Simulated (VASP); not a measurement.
# BeSe (F-43m) in VASP: single point with LDA

Aim: the single point of BeSe with LDA.

All numbers are computed with VASP 6.6.1; they aren't measurements. Logs are shortened: lines on timing, memory, paths and dates and some standing lists are left out, and cuts for length are marked.

## (1) The cell of the first run

It takes space group F-43m (No. 216, cubic). Conventional cell: a = 5.107 Å, b = 5.107 Å, c = 5.107 Å, α = 90.00°, β = 90.00°, γ = 90.00°. Be (site symmetry -43m) has 4 Se at 2.21 Å within 2.9 Å. Within 2.9 Å of Se (site symmetry -43m) lie 4 Be at 2.21 Å.

## (2) Single point, LDA (16.65 Å³/atom)

File INCAR:

```
SYSTEM = BeSe
PREC = Accurate
ENCUT = 600
EDIFF = 1E-6
ISMEAR = 0
SIGMA = 0.01
LREAL = .False.
LASPH = .True.
NELM = 120
ALGO = Normal
ISIF = 2
LWAVE = .False.
LCHARG = .False.
GGA = CA
NBANDS = 11
GGA_COMPAT = .False.
```

File KPOINTS:

```
Automatic mesh
0
Gamma
  12 12 12
  0 0 0
```

File POSCAR:

```
BeSe
1.0
    0.0000000000      2.5533729209      2.5533729209
    2.5533729209      0.0000000000      2.5533729209
    2.5533729209      2.5533729209      0.0000000000
Be Se
1 1
Direct
    0.0000000000      0.0000000000      0.0000000000
    0.2500000000      0.2500000000      0.2500000000
```

Potentials or basis: VASP PAW LDA potentials, release 64 (Be, Se).

Command:

```console
> cat potpaw_LDA.64/Be/POTCAR potpaw_LDA.64/Se/POTCAR > POTCAR
> mpirun -np 1 vasp_std > vasp.out
```

OUTCAR:

```text
SYSTEM = BeSe
   PREC = Accurate
   ENCUT = 600
   EDIFF = 1E-6
   ISMEAR = 0
   LREAL = .False.
   LASPH = .True.
   NELM = 120
   ISIF = 2
   GGA = CA

 ion  position               nearest neighbor table
   1  0.000  0.000  0.000-   2 2.21   2 2.21   2 2.21   2 2.21
   2  0.250  0.250  0.250-   1 2.21   1 2.21   1 2.21   1 2.21

  LATTYP: Found a face centered cubic cell.
 ALAT       =     5.1067458418

  Lattice vectors:

 A1 = (   0.0000000000,   2.5533729209,   2.5533729209)
 A2 = (   2.5533729209,   0.0000000000,   2.5533729209)
 A3 = (   2.5533729209,   2.5533729209,   0.0000000000)

Analysis of symmetry for initial positions (statically):
=====================================================================
 Subroutine PRICEL returns:
 Original cell was already a primitive cell.

 Routine SETGRP: Setting up the symmetry group for a
 face centered cubic supercell.

 Subroutine GETGRP returns: Found 24 space group operations
 (whereof 24 operations were pure point group operations)
 out of a pool of 48 trial point group operations.

The static configuration has the point symmetry T_d .

Analysis of symmetry for dynamics (positions and initial velocities):
=====================================================================
 Subroutine PRICEL returns:
 Original cell was already a primitive cell.

 Routine SETGRP: Setting up the symmetry group for a
 face centered cubic supercell.

 Subroutine GETGRP returns: Found 24 space group operations
 (whereof 24 operations were pure point group operations)
 out of a pool of 48 trial point group operations.

The dynamic configuration has the point symmetry T_d .

 Subroutine INISYM returns: Found 24 space group operations
 (whereof 24 operations are pure point group operations),
 and found     1 'primitive' translations

----------------------------------------------------------------------------------------

                                     Primitive cell

  volume of cell :      33.2945

  direct lattice vectors                    reciprocal lattice vectors
     0.000000000  2.553372921  2.553372921    -0.195819418  0.195819418  0.195819418
     2.553372921  0.000000000  2.553372921     0.195819418 -0.195819418  0.195819418
     2.553372921  2.553372921  0.000000000     0.195819418  0.195819418 -0.195819418

  length of vectors
     3.611014615  3.611014615  3.611014615     0.339169182  0.339169182  0.339169182

  position of ions in fractional coordinates (direct lattice)
     0.000000000  0.000000000  0.000000000
     0.250000000  0.250000000  0.250000000

  ion indices of the primitive-cell ions
   primitive index   ion index
                 1           1
                 2           2

----------------------------------------------------------------------------------------

 KPOINTS: Automatic mesh

Automatic generation of k-mesh.
 Grid dimensions read from file:
 generate k-points for:   12   12   12

 Generating k-lattice:

  Cartesian coordinates                     Fractional coordinates (reciprocal lattice)
    -0.016318285  0.016318285  0.016318285     0.083333333  0.000000000  0.000000000
     0.016318285 -0.016318285  0.016318285     0.000000000  0.083333333  0.000000000
     0.016318285  0.016318285 -0.016318285     0.000000000  0.000000000  0.083333333

  Length of vectors
     0.028264098  0.028264098  0.028264098

  Shift w.r.t. Gamma in fractional coordinates (k-lattice)
     0.000000000  0.000000000  0.000000000

 Subroutine IBZKPT returns following result:
 ===========================================

 Found     72 irreducible k-points:

 Following reciprocal coordinates:
            Coordinates               Weight
  0.000000  0.000000  0.000000      1.000000
  0.083333  0.000000  0.000000      8.000000
  0.166667  0.000000  0.000000      8.000000
  0.250000  0.000000  0.000000      8.000000
  0.333333  0.000000  0.000000      8.000000
  0.416667  0.000000  0.000000      8.000000
[... 16 lines left out ...]
  0.500000  0.166667  0.000000     24.000000
 -0.416667  0.166667  0.000000     24.000000
 [... further k-points ...]
   k-points           NKPTS =     72   k-points in BZ     NKDIM =     72   number of bands    NBANDS=     11
   number of dos      NEDOS =    301   number of ions     NIONS =      2
   total plane-waves  NPLWV =  27000
   dimension x,y,z NGX =    30 NGY =   30 NGZ =   30
   dimension x,y,z NGXF=    60 NGYF=   60 NGZF=   60
   ions per type =               1   1
   NGX,Y,Z   is equivalent  to a cutoff of  13.81, 13.81, 13.81 a.u.
   NGXF,Y,Z  is equivalent  to a cutoff of  27.62, 27.62, 27.62 a.u.
 SYSTEM =  BeSe
   PREC   = accura    normal or accurate (medium, high low for compatibility)
   ISTART =      0    job   : 0-new  1-cont  2-samecut
   ICHARG =      2    charge: 1-file 2-atom 10-const
   ISPIN  =      1    spin polarized calculation?
   LNONCOLLINEAR =      F non collinear calculations
   LSORBIT =      F    spin-orbit coupling
   LASPH  =      T    aspherical Exc in radial PAW
   ENCUT  =  600.0 eV  44.10 Ry    6.64 a.u.   7.21  7.21  7.21*2*pi/ulx,y,z
   NELM   =    120;   NELMIN=  2; NELMDL= -5     # of ELM steps
   EDIFF  = 0.1E-05   stopping-criterion for ELM
   LREAL  =      F    real-space projection
   EDIFFG = 0.1E-04   stopping-criterion for IOM
   NSW    =      0    number of steps for IOM
   IBRION =     -1    ionic relax: 0-MD 1-quasi-New 2-CG
   NFREE  =      0    steps in history (QN), initial steepest desc. (CG)
   ISIF   =      2    stress and relaxation
   ISYM   =      2    0-nonsym 1-usesym 2-fastsym
   POTIM  = 0.5000    time-step for ionic-motion
   TEBEG  =    0.0;   TEEND  =   0.0 temperature during run
   PSTRESS=    0.0 pullay stress
   NELECT =       8.0000    total number of electrons
   NUPDOWN=      -1.0000    fix difference up-down
   EMIN   =  10.00;   EMAX   =-10.00  energy-range for DOS
   EFERMI =   0.00;   METHOD = LEGACY
   ISMEAR =     0;   SIGMA  =   0.01  broadening in eV -4-tet -1-fermi 0-gaus
   EFERMI_NEDOS =   21; number of points for ismear=-14 and -15
   IALGO  =     38    algorithm
   IMIX   =      4    mixing-type and parameters
     AMIX     =   0.40;   BMIX     =  1.00
     AMIX_MAG =   1.60;   BMIX_MAG =  1.00
  volume/ion in A,a.u.               =      16.65       112.34
  Fermi-wavevector in a.u.,A,eV,Ry     =   1.017764  1.923296 14.093518  1.035844
  Thomas-Fermi vector in A             =   2.151184
   LORBIT       =      0    0 simple, 1 ext, 2 COOP (PROOUT), +10 PAW based schemes
   GGA     = CA    functional components
   LHFCALC =     F    Hartree Fock is set to
   AEXX    =    0.0000 exact exchange contribution
   IVDW    =     0    specifies the selected vdW correction
   LEPSILON=     F    determine dielectric tensor
   LRPA    =     F    only Hartree local field effects (RPA)
 non-spin polarized calculation
 Gauss-broadening in eV      SIGMA  =   0.01
  energy-cutoff  :      600.00
  volume of cell :       33.29
 maximum number of plane-waves:      1139
 NGX is ok and might be reduce to    30
   NGX = 15   NGY = 15   NGZ = 15

 number of electron       8.0000001 magnetization

 Free energy of the ion-electron system (eV)
  ---------------------------------------------------
  ext. energy  EPLUGINS =         0.00000000
  ---------------------------------------------------
  free energy    TOTEN  =       -10.00954965 eV

  energy without entropy =      -10.00954965  energy(sigma->0) =      -10.00954965

 E-fermi :   3.6607     XC(G=0):  -9.7544

 val. band max:        3.5304650880   @ k =   0.0000   0.0000   0.0000
 cond. band min:       5.9537784745   @ k =   0.5000   0.5000   0.0000
 fundamental gap:      2.4233133865
 Fermi energy:         3.6607054593

 k-point     1 :       0.0000    0.0000    0.0000
  band No.  band energies     occupation
      1     -10.4256      2.00000
      2       3.5305      2.00000
      3       3.5305      2.00000
      4       3.5305      2.00000
      5       7.8838      0.00000
      6       8.4673      0.00000
      7       8.4673      0.00000
      8       8.4673      0.00000
      9      15.4995      0.00000
     10      16.1458      0.00000
     11      16.1458      0.00000

 k-point     2 :       0.0833    0.0000    0.0000
  band No.  band energies     occupation
      1     -10.3545      2.00000
      2       2.8361      2.00000
      3       3.4255      2.00000
      4       3.4255      2.00000
      5       8.0296      0.00000
      6       8.6405      0.00000
      7       8.6405      0.00000
      8       9.0324      0.00000
      9      15.5219      0.00000
     10      15.5219      0.00000
     11      15.5722      0.00000

 k-point     3 :       0.1667    0.0000    0.0000
  band No.  band energies     occupation
      1     -10.1492      2.00000
      2       1.4553      2.00000
      3       3.1716      2.00000
      4       3.1716      2.00000
      5       8.0336      0.00000
      6       9.0370      0.00000
      7       9.0370      0.00000
      8      10.4364      0.00000
      9      14.8564      0.00000
     10      14.8564      0.00000
     11      15.5982      0.00000

 k-point     4 :       0.2500    0.0000    0.0000
  band No.  band energies     occupation
      1      -9.8362      2.00000
      2       0.0312      2.00000
      3       2.8804      2.00000
      4       2.8804      2.00000
      5       7.9806      0.00000
      6       9.3812      0.00000
      7       9.3812      0.00000
      8      11.8826      0.00000
      9      14.7976      0.00000
     10      14.7976      0.00000
     11      15.4496      0.00000

 k-point     5 :       0.3333    0.0000    0.0000
  band No.  band energies     occupation
      1      -9.4723      2.00000
      2      -1.1870      2.00000
      3       2.6330      2.00000
      4       2.6330      2.00000
      5       7.9227      0.00000
      6       9.4943      0.00000
      7       9.4943      0.00000
      8      12.9176      0.00000
      9      15.4959      0.00000
     10      15.4959      0.00000
     11      15.5809      0.00000
[... 211 lines left out ...]
 k-point    21 :       0.3333    0.1667    0.0000
  band No.  band energies     occupation
      1      -9.5057      2.00000
      2      -0.3552      2.00000
      3       1.9510      2.00000
      4       1.9556      2.00000
      5       7.8545      0.00000
      6      10.0062      0.00000
      7      10.5936      0.00000
      8      10.9846      0.00000
      9      14.8341      0.00000
     10      17.0514      0.00000
     11      17.0854      0.00000

 k-point    22 :       0.4167    0.1667    0.0000
  band No.  band energies     occupation
      1      -9.1718      2.00000
      2      -1.3198      2.00000
      3       1.5689      2.00000
      4       1.8521      2.00000
      5       7.9730      0.00000
      6      10.1738      0.00000
      7      10.9308      0.00000
      8      11.1774      0.00000
      9      15.9713      0.00000
     10      17.1161      0.00000
     11      17.9539      0.00000

 k-point    23 :       0.5000    0.1667    0.0000
  band No.  band energies     occupation
      1      -8.9307      2.00000
      2      -1.9145      2.00000
      3       1.2377      2.00000
      4       1.8916      2.00000
      5       8.0806      0.00000
      6      10.0735      0.00000
      7      10.7060      0.00000
      8      12.4630      0.00000
      9      15.6288      0.00000
     10      17.9149      0.00000
     11      18.2139      0.00000

 k-point    24 :      -0.4167    0.1667    0.0000
  band No.  band energies     occupation
      1      -8.8942      2.00000
      2      -1.9971      2.00000
      3       1.0230      2.00000
      4       2.0671      2.00000
      5       8.2693      0.00000
      6      10.0155      0.00000
      7      10.4581      0.00000
      8      13.5904      0.00000
      9      14.9529      0.00000
     10      16.2387      0.00000
     11      18.2048      0.00000

 [... further k-points ...]

------------------------ aborting loop because EDIFF is reached ----------------------------------------

  FORCE on cell =-STRESS in cart. coord.  units (eV):
  Direction    XX          YY          ZZ          XY          YZ          ZX
  --------------------------------------------------------------------------------------
  -------------------------------------------------------------------------------------
  Total       -0.1955672     -0.1955672     -0.1955672      0.0000000      0.0000000     -0.0000000
  in kB       -9.4109574     -9.4109574     -9.4109574      0.0000000      0.0000000     -0.0000000
  external PRESSURE =      -9.4109574 kB  Pullay stress =       0.0000000 kB

 VOLUME and BASIS-vectors are now :
 -----------------------------------------------------------------------------
  energy-cutoff  :      600.00
  volume of cell :       33.29
      direct lattice vectors                 reciprocal lattice vectors
     0.000000000  2.553372921  2.553372921    -0.195819418  0.195819418  0.195819418
     2.553372921  0.000000000  2.553372921     0.195819418 -0.195819418  0.195819418
     2.553372921  2.553372921  0.000000000     0.195819418  0.195819418 -0.195819418

 POSITION                                       TOTAL-FORCE (eV/Angst)
 -----------------------------------------------------------------------------------
      0.00000      0.00000      0.00000        -0.000000      0.000000     -0.000000
      1.27669      1.27669      1.27669         0.000000      0.000000      0.000000
 -----------------------------------------------------------------------------------
    total drift:                                0.000000      0.000000      0.000000

  FREE ENERGIE OF THE ION-ELECTRON SYSTEM (eV)
  ---------------------------------------------------
  free  energy   TOTEN  =       -10.0095496532 eV

  energy  without entropy=      -10.0095496532  energy(sigma->0) =      -10.00954965
```

Wall time 17 s (1 thread of AMD EPYC 7R13 (Zen 3), shared host); peak memory 0.13 GiB.

What came out:

| Quantity | Value |
| --- | --- |
| Free energy | -10.0095 eV |
| Pressure | -0.9 GPa |
| Band gap on the k mesh | 2.42 eV (least direct gap 4.35 eV) |
